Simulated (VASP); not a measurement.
# ScCu (Pm-3m) in VASP: further runs, part 2 of 2

VASP 6.6.1. The steps go on from the part before.

### 3 Single point, PBEsol (volume scaled by 0.55)

The input, INCAR:

```
  PREC = Accurate
  ENCUT = 520
  EDIFF = 1E-6
  ISMEAR = -1
  SIGMA = 0.05
  LREAL = False
  LASPH = True
  NELM = 100
  ALGO = Normal
  ISIF = 2
  LWAVE = False
  LCHARG = False
  GGA = PS
  NBANDS = 18
```

The input, KPOINTS:

```
Automatic mesh
0
Gamma
  11 11 11
```

The input, POSCAR:

```
ScCu
1.0
    2.6677100571      0.0000000000      0.0000000000
    0.0000000000      2.6677100571      0.0000000000
    0.0000000000      0.0000000000      2.6677100571
Sc Cu
1 1
Direct
    0.5000000000      0.5000000000      0.5000000000
    0.0000000000      0.0000000000      0.0000000000
```

Potentials or basis: VASP PAW PBE potentials, release 64 (Sc_sv, Cu).

Run with:

```console
> cat potpaw_PBE.64/Sc_sv/POTCAR potpaw_PBE.64/Cu/POTCAR > POTCAR
> mpirun -np 1 vasp_std > vasp.out
```

OUTCAR:

```text
PREC = Accurate
   ENCUT = 520
   EDIFF = 1E-6
   ISMEAR = -1
   LREAL = False
   LASPH = True
   NELM = 100
   ISIF = 2
   GGA = PS

 ion  position               nearest neighbor table
   1  0.500  0.500  0.500-   2 2.31   2 2.31   2 2.31   2 2.31   2 2.31   2 2.31   2 2.31   2 2.31

   2  0.000  0.000  0.000-   1 2.31   1 2.31   1 2.31   1 2.31   1 2.31   1 2.31   1 2.31   1 2.31

  LATTYP: Found a simple cubic cell.
 ALAT       =     2.6677100571

  Lattice vectors:

 A1 = (   2.6677100571,   0.0000000000,   0.0000000000)
 A2 = (   0.0000000000,   2.6677100571,   0.0000000000)
 A3 = (   0.0000000000,   0.0000000000,   2.6677100571)

Analysis of symmetry for initial positions (statically):
=====================================================================
 Subroutine PRICEL returns:
 Original cell was already a primitive cell.

 Routine SETGRP: Setting up the symmetry group for a
 simple cubic supercell.

 Subroutine GETGRP returns: Found 48 space group operations
 (whereof 48 operations were pure point group operations)
 out of a pool of 48 trial point group operations.

The static configuration has the point symmetry O_h .

Analysis of symmetry for dynamics (positions and initial velocities):
=====================================================================
 Subroutine PRICEL returns:
 Original cell was already a primitive cell.

 Routine SETGRP: Setting up the symmetry group for a
 simple cubic supercell.

 Subroutine GETGRP returns: Found 48 space group operations
 (whereof 48 operations were pure point group operations)
 out of a pool of 48 trial point group operations.

The dynamic configuration has the point symmetry O_h .

 Subroutine INISYM returns: Found 48 space group operations
 (whereof 48 operations are pure point group operations),
 and found     1 'primitive' translations

----------------------------------------------------------------------------------------

                                     Primitive cell

  volume of cell :      18.9852

  direct lattice vectors                    reciprocal lattice vectors
     2.667710057  0.000000000  0.000000000     0.374853331  0.000000000  0.000000000
     0.000000000  2.667710057  0.000000000     0.000000000  0.374853331  0.000000000
     0.000000000  0.000000000  2.667710057     0.000000000  0.000000000  0.374853331

  length of vectors
     2.667710057  2.667710057  2.667710057     0.374853331  0.374853331  0.374853331

  position of ions in fractional coordinates (direct lattice)
     0.500000000  0.500000000  0.500000000
     0.000000000  0.000000000  0.000000000

  ion indices of the primitive-cell ions
   primitive index   ion index
                 1           1
                 2           2

----------------------------------------------------------------------------------------

 KPOINTS: Automatic mesh

Automatic generation of k-mesh.
 Grid dimensions read from file:
 generate k-points for:   11   11   11

 Generating k-lattice:

  Cartesian coordinates                     Fractional coordinates (reciprocal lattice)
     0.034077576  0.000000000  0.000000000     0.090909091  0.000000000  0.000000000
     0.000000000  0.034077576  0.000000000     0.000000000  0.090909091  0.000000000
     0.000000000  0.000000000  0.034077576     0.000000000  0.000000000  0.090909091

  Length of vectors
     0.034077576  0.034077576  0.034077576

  Shift w.r.t. Gamma in fractional coordinates (k-lattice)
     0.000000000  0.000000000  0.000000000

 Subroutine IBZKPT returns following result:
 ===========================================

 Found     56 irreducible k-points:

 Following reciprocal coordinates:
            Coordinates               Weight
  0.000000  0.000000  0.000000      1.000000
  0.090909  0.000000  0.000000      6.000000
  0.181818  0.000000  0.000000      6.000000
  0.272727  0.000000  0.000000      6.000000
  0.363636  0.000000  0.000000      6.000000
  0.454545  0.000000  0.000000      6.000000
[... 16 lines left out ...]
  0.181818  0.090909  0.090909     24.000000
  0.272727  0.090909  0.090909     24.000000
 [... further k-points ...]
   k-points           NKPTS =     56   k-points in BZ     NKDIM =     56   number of bands    NBANDS=     18
   number of dos      NEDOS =    301   number of ions     NIONS =      2
   total plane-waves  NPLWV =   8000
   dimension x,y,z NGX =    20 NGY =   20 NGZ =   20
   dimension x,y,z NGXF=    40 NGYF=   40 NGZF=   40
   ions per type =               1   1
   NGX,Y,Z   is equivalent  to a cutoff of  12.46, 12.46, 12.46 a.u.
   NGXF,Y,Z  is equivalent  to a cutoff of  24.93, 24.93, 24.93 a.u.
 SYSTEM =  unknown system
   PREC   = accura    normal or accurate (medium, high low for compatibility)
   ISTART =      0    job   : 0-new  1-cont  2-samecut
   ICHARG =      2    charge: 1-file 2-atom 10-const
   ISPIN  =      1    spin polarized calculation?
   LNONCOLLINEAR =      F non collinear calculations
   LSORBIT =      F    spin-orbit coupling
   LASPH  =      T    aspherical Exc in radial PAW
   ENCUT  =  520.0 eV  38.22 Ry    6.18 a.u.   4.96  4.96  4.96*2*pi/ulx,y,z
   NELM   =    100;   NELMIN=  2; NELMDL= -5     # of ELM steps
   EDIFF  = 0.1E-05   stopping-criterion for ELM
   LREAL  =      F    real-space projection
   EDIFFG = 0.1E-04   stopping-criterion for IOM
   NSW    =      0    number of steps for IOM
   IBRION =     -1    ionic relax: 0-MD 1-quasi-New 2-CG
   NFREE  =      0    steps in history (QN), initial steepest desc. (CG)
   ISIF   =      2    stress and relaxation
   ISYM   =      2    0-nonsym 1-usesym 2-fastsym
   POTIM  = 0.5000    time-step for ionic-motion
   TEBEG  =    0.0;   TEEND  =   0.0 temperature during run
   PSTRESS=    0.0 pullay stress
   NELECT =      22.0000    total number of electrons
   NUPDOWN=      -1.0000    fix difference up-down
   EMIN   =  10.00;   EMAX   =-10.00  energy-range for DOS
   EFERMI =   0.00;   METHOD = LEGACY
   ISMEAR =    -1;   SIGMA  =   0.05  broadening in eV -4-tet -1-fermi 0-gaus
   EFERMI_NEDOS =   21; number of points for ismear=-14 and -15
   IALGO  =     38    algorithm
   IMIX   =      4    mixing-type and parameters
     AMIX     =   0.40;   BMIX     =  1.00
     AMIX_MAG =   1.60;   BMIX_MAG =  1.00
  volume/ion in A,a.u.               =       9.49        64.06
  Fermi-wavevector in a.u.,A,eV,Ry     =   1.719533  3.249446 40.229606  2.956793
  Thomas-Fermi vector in A             =   2.796141
   LORBIT       =      0    0 simple, 1 ext, 2 COOP (PROOUT), +10 PAW based schemes
   GGA     = PS    functional components
   LHFCALC =     F    Hartree Fock is set to
   AEXX    =    0.0000 exact exchange contribution
   IVDW    =     0    specifies the selected vdW correction
   LEPSILON=     F    determine dielectric tensor
   LRPA    =     F    only Hartree local field effects (RPA)
 non-spin polarized calculation
  energy-cutoff  :      520.00
  volume of cell :       18.99
 maximum number of plane-waves:       526
 NGX is ok and might be reduce to    20
   NGX =  9   NGY =  9   NGZ =  9

 number of electron      22.0000027 magnetization

 Free energy of the ion-electron system (eV)
  ---------------------------------------------------
  ext. energy  EPLUGINS =         0.00000000
  ---------------------------------------------------
  free energy    TOTEN  =        -6.80967146 eV

  energy without entropy =       -6.80211752  energy(sigma->0) =       -6.80589449

 E-fermi :  11.8708     XC(G=0): -14.5526

 val. band max:       11.8646605680   @ k =   0.3636   0.0909   0.0909
 cond. band min:      11.9021668717   @ k =   0.2727   0.2727   0.0000
 fundamental gap:      0.0375063037
 Fermi energy:        11.8707806861

 k-point     1 :       0.0000    0.0000    0.0000
  band No.  band energies     occupation
      1     -36.4401      2.00000
      2     -14.5966      2.00000
      3     -14.5966      2.00000
      4     -14.5966      2.00000
      5       2.7770      2.00000
      6       4.4853      2.00000
[... 10 lines left out ...]
     17      23.2182      0.00000
     18      23.2182      0.00000
[... 463 lines left out ...]
 k-point    24 :       0.2727    0.0909    0.0909
  band No.  band energies     occupation
      1     -36.2561      2.00000
      2     -15.5643      2.00000
      3     -14.6596      2.00000
      4     -14.6436      2.00000
      5       5.0020      2.00000
      6       5.2154      2.00000
[... 10 lines left out ...]
     17      26.2806      0.00000
     18      26.6129      0.00000

 [... further k-points ...]

------------------------ aborting loop because EDIFF is reached ----------------------------------------

  FORCE on cell =-STRESS in cart. coord.  units (eV):
  Direction    XX          YY          ZZ          XY          YZ          ZX
  --------------------------------------------------------------------------------------
  -------------------------------------------------------------------------------------
  Total       19.7221814     19.7221814     19.7221814      0.0000000      0.0000000     -0.0000000
  in kB     1664.3691313   1664.3691313   1664.3691313      0.0000000      0.0000000     -0.0000000
  external PRESSURE =    1664.3691313 kB  Pullay stress =       0.0000000 kB

 VOLUME and BASIS-vectors are now :
 -----------------------------------------------------------------------------
  energy-cutoff  :      520.00
  volume of cell :       18.99
      direct lattice vectors                 reciprocal lattice vectors
     2.667710057  0.000000000  0.000000000     0.374853331  0.000000000  0.000000000
     0.000000000  2.667710057  0.000000000     0.000000000  0.374853331  0.000000000
     0.000000000  0.000000000  2.667710057     0.000000000  0.000000000  0.374853331

 POSITION                                       TOTAL-FORCE (eV/Angst)
 -----------------------------------------------------------------------------------
      1.33386      1.33386      1.33386         0.000000      0.000000      0.000000
      0.00000      0.00000      0.00000         0.000000      0.000000      0.000000
 -----------------------------------------------------------------------------------
    total drift:                                0.000000      0.000000      0.000000

  FREE ENERGIE OF THE ION-ELECTRON SYSTEM (eV)
  ---------------------------------------------------
  free  energy   TOTEN  =        -6.8096714559 eV

  energy  without entropy=       -6.8021175201  energy(sigma->0) =       -6.80589449
```

OSZICAR:

```text
N       E                     dE             d eps       ncg     rms          rms(c)
DAV:   1     0.178994176693E+03    0.17899E+03   -0.11339E+04  2208   0.192E+03
DAV:   2    -0.233549718756E+01   -0.18133E+03   -0.17638E+03  2040   0.405E+02
DAV:   3    -0.883265588346E+01   -0.64972E+01   -0.63933E+01  2342   0.105E+02
DAV:   4    -0.892422149652E+01   -0.91566E-01   -0.91502E-01  2530   0.120E+01
DAV:   5    -0.892637868241E+01   -0.21572E-02   -0.21571E-02  2630   0.155E+00    0.263E+01
DAV:   6    -0.873078666647E+01    0.19559E+00   -0.23782E+01  2092   0.129E+02    0.113E+01
DAV:   7    -0.689203095425E+01    0.18388E+01   -0.60269E+00  2192   0.628E+01    0.623E+00
DAV:   8    -0.683672844028E+01    0.55303E-01   -0.29433E-01  2966   0.636E+00    0.212E+00
DAV:   9    -0.681093748307E+01    0.25791E-01   -0.49473E-02  2448   0.648E+00    0.808E-01
DAV:  10    -0.680994980933E+01    0.98767E-03   -0.40806E-03  2800   0.907E-01    0.110E-01
DAV:  11    -0.680967427047E+01    0.27554E-03   -0.11270E-03  2818   0.934E-01    0.550E-02
DAV:  12    -0.680967113043E+01    0.31400E-05   -0.71771E-05  3392   0.167E-01    0.620E-03
DAV:  13    -0.680967145595E+01   -0.32552E-06   -0.46749E-07  1232   0.863E-03
   1 F= -.68096715E+01 E0= -.68058945E+01  d E =-.755394E-02
```

stdout:

```text
POSCAR found type information on POSCAR ScCu
 POSCAR found :  2 types and       2 ions
 scaLAPACK will be used
 -----------------------------------------------------------------------------
|                                                                             |
|                                                                             |
|     You enforced a specific xc type in the INCAR file but a different       |
|     I HOPE YOU KNOW WHAT YOU ARE DOING!                                     |
|                                                                             |
 -----------------------------------------------------------------------------

 LDA part: xc-table for (Slater+PW92), standard interpolation
 POSCAR, INCAR and KPOINTS ok, starting setup
 FFT: planning ... GRIDC
 FFT: planning ... GRID_SOFT
 FFT: planning ... GRID
 WAVECAR not read
 entering main loop
```

Wall time 14 s (1 thread of Intel Xeon Platinum 8259CL at 2.50GHz (Skylake/Cascade Lake), shared host); peak memory 0.14 GiB.

What came out:

| Quantity | Value |
| --- | --- |
| Free energy | -6.8097 eV |
| Pressure | 166.4 GPa |
| Band gap on the k mesh | zero (band 11 reaches 12.89 eV, above the bottom of band 12 at 8.71 eV) |

Caveat: the PAW data sets were made with another functional, which shifts forces and pressure a little.
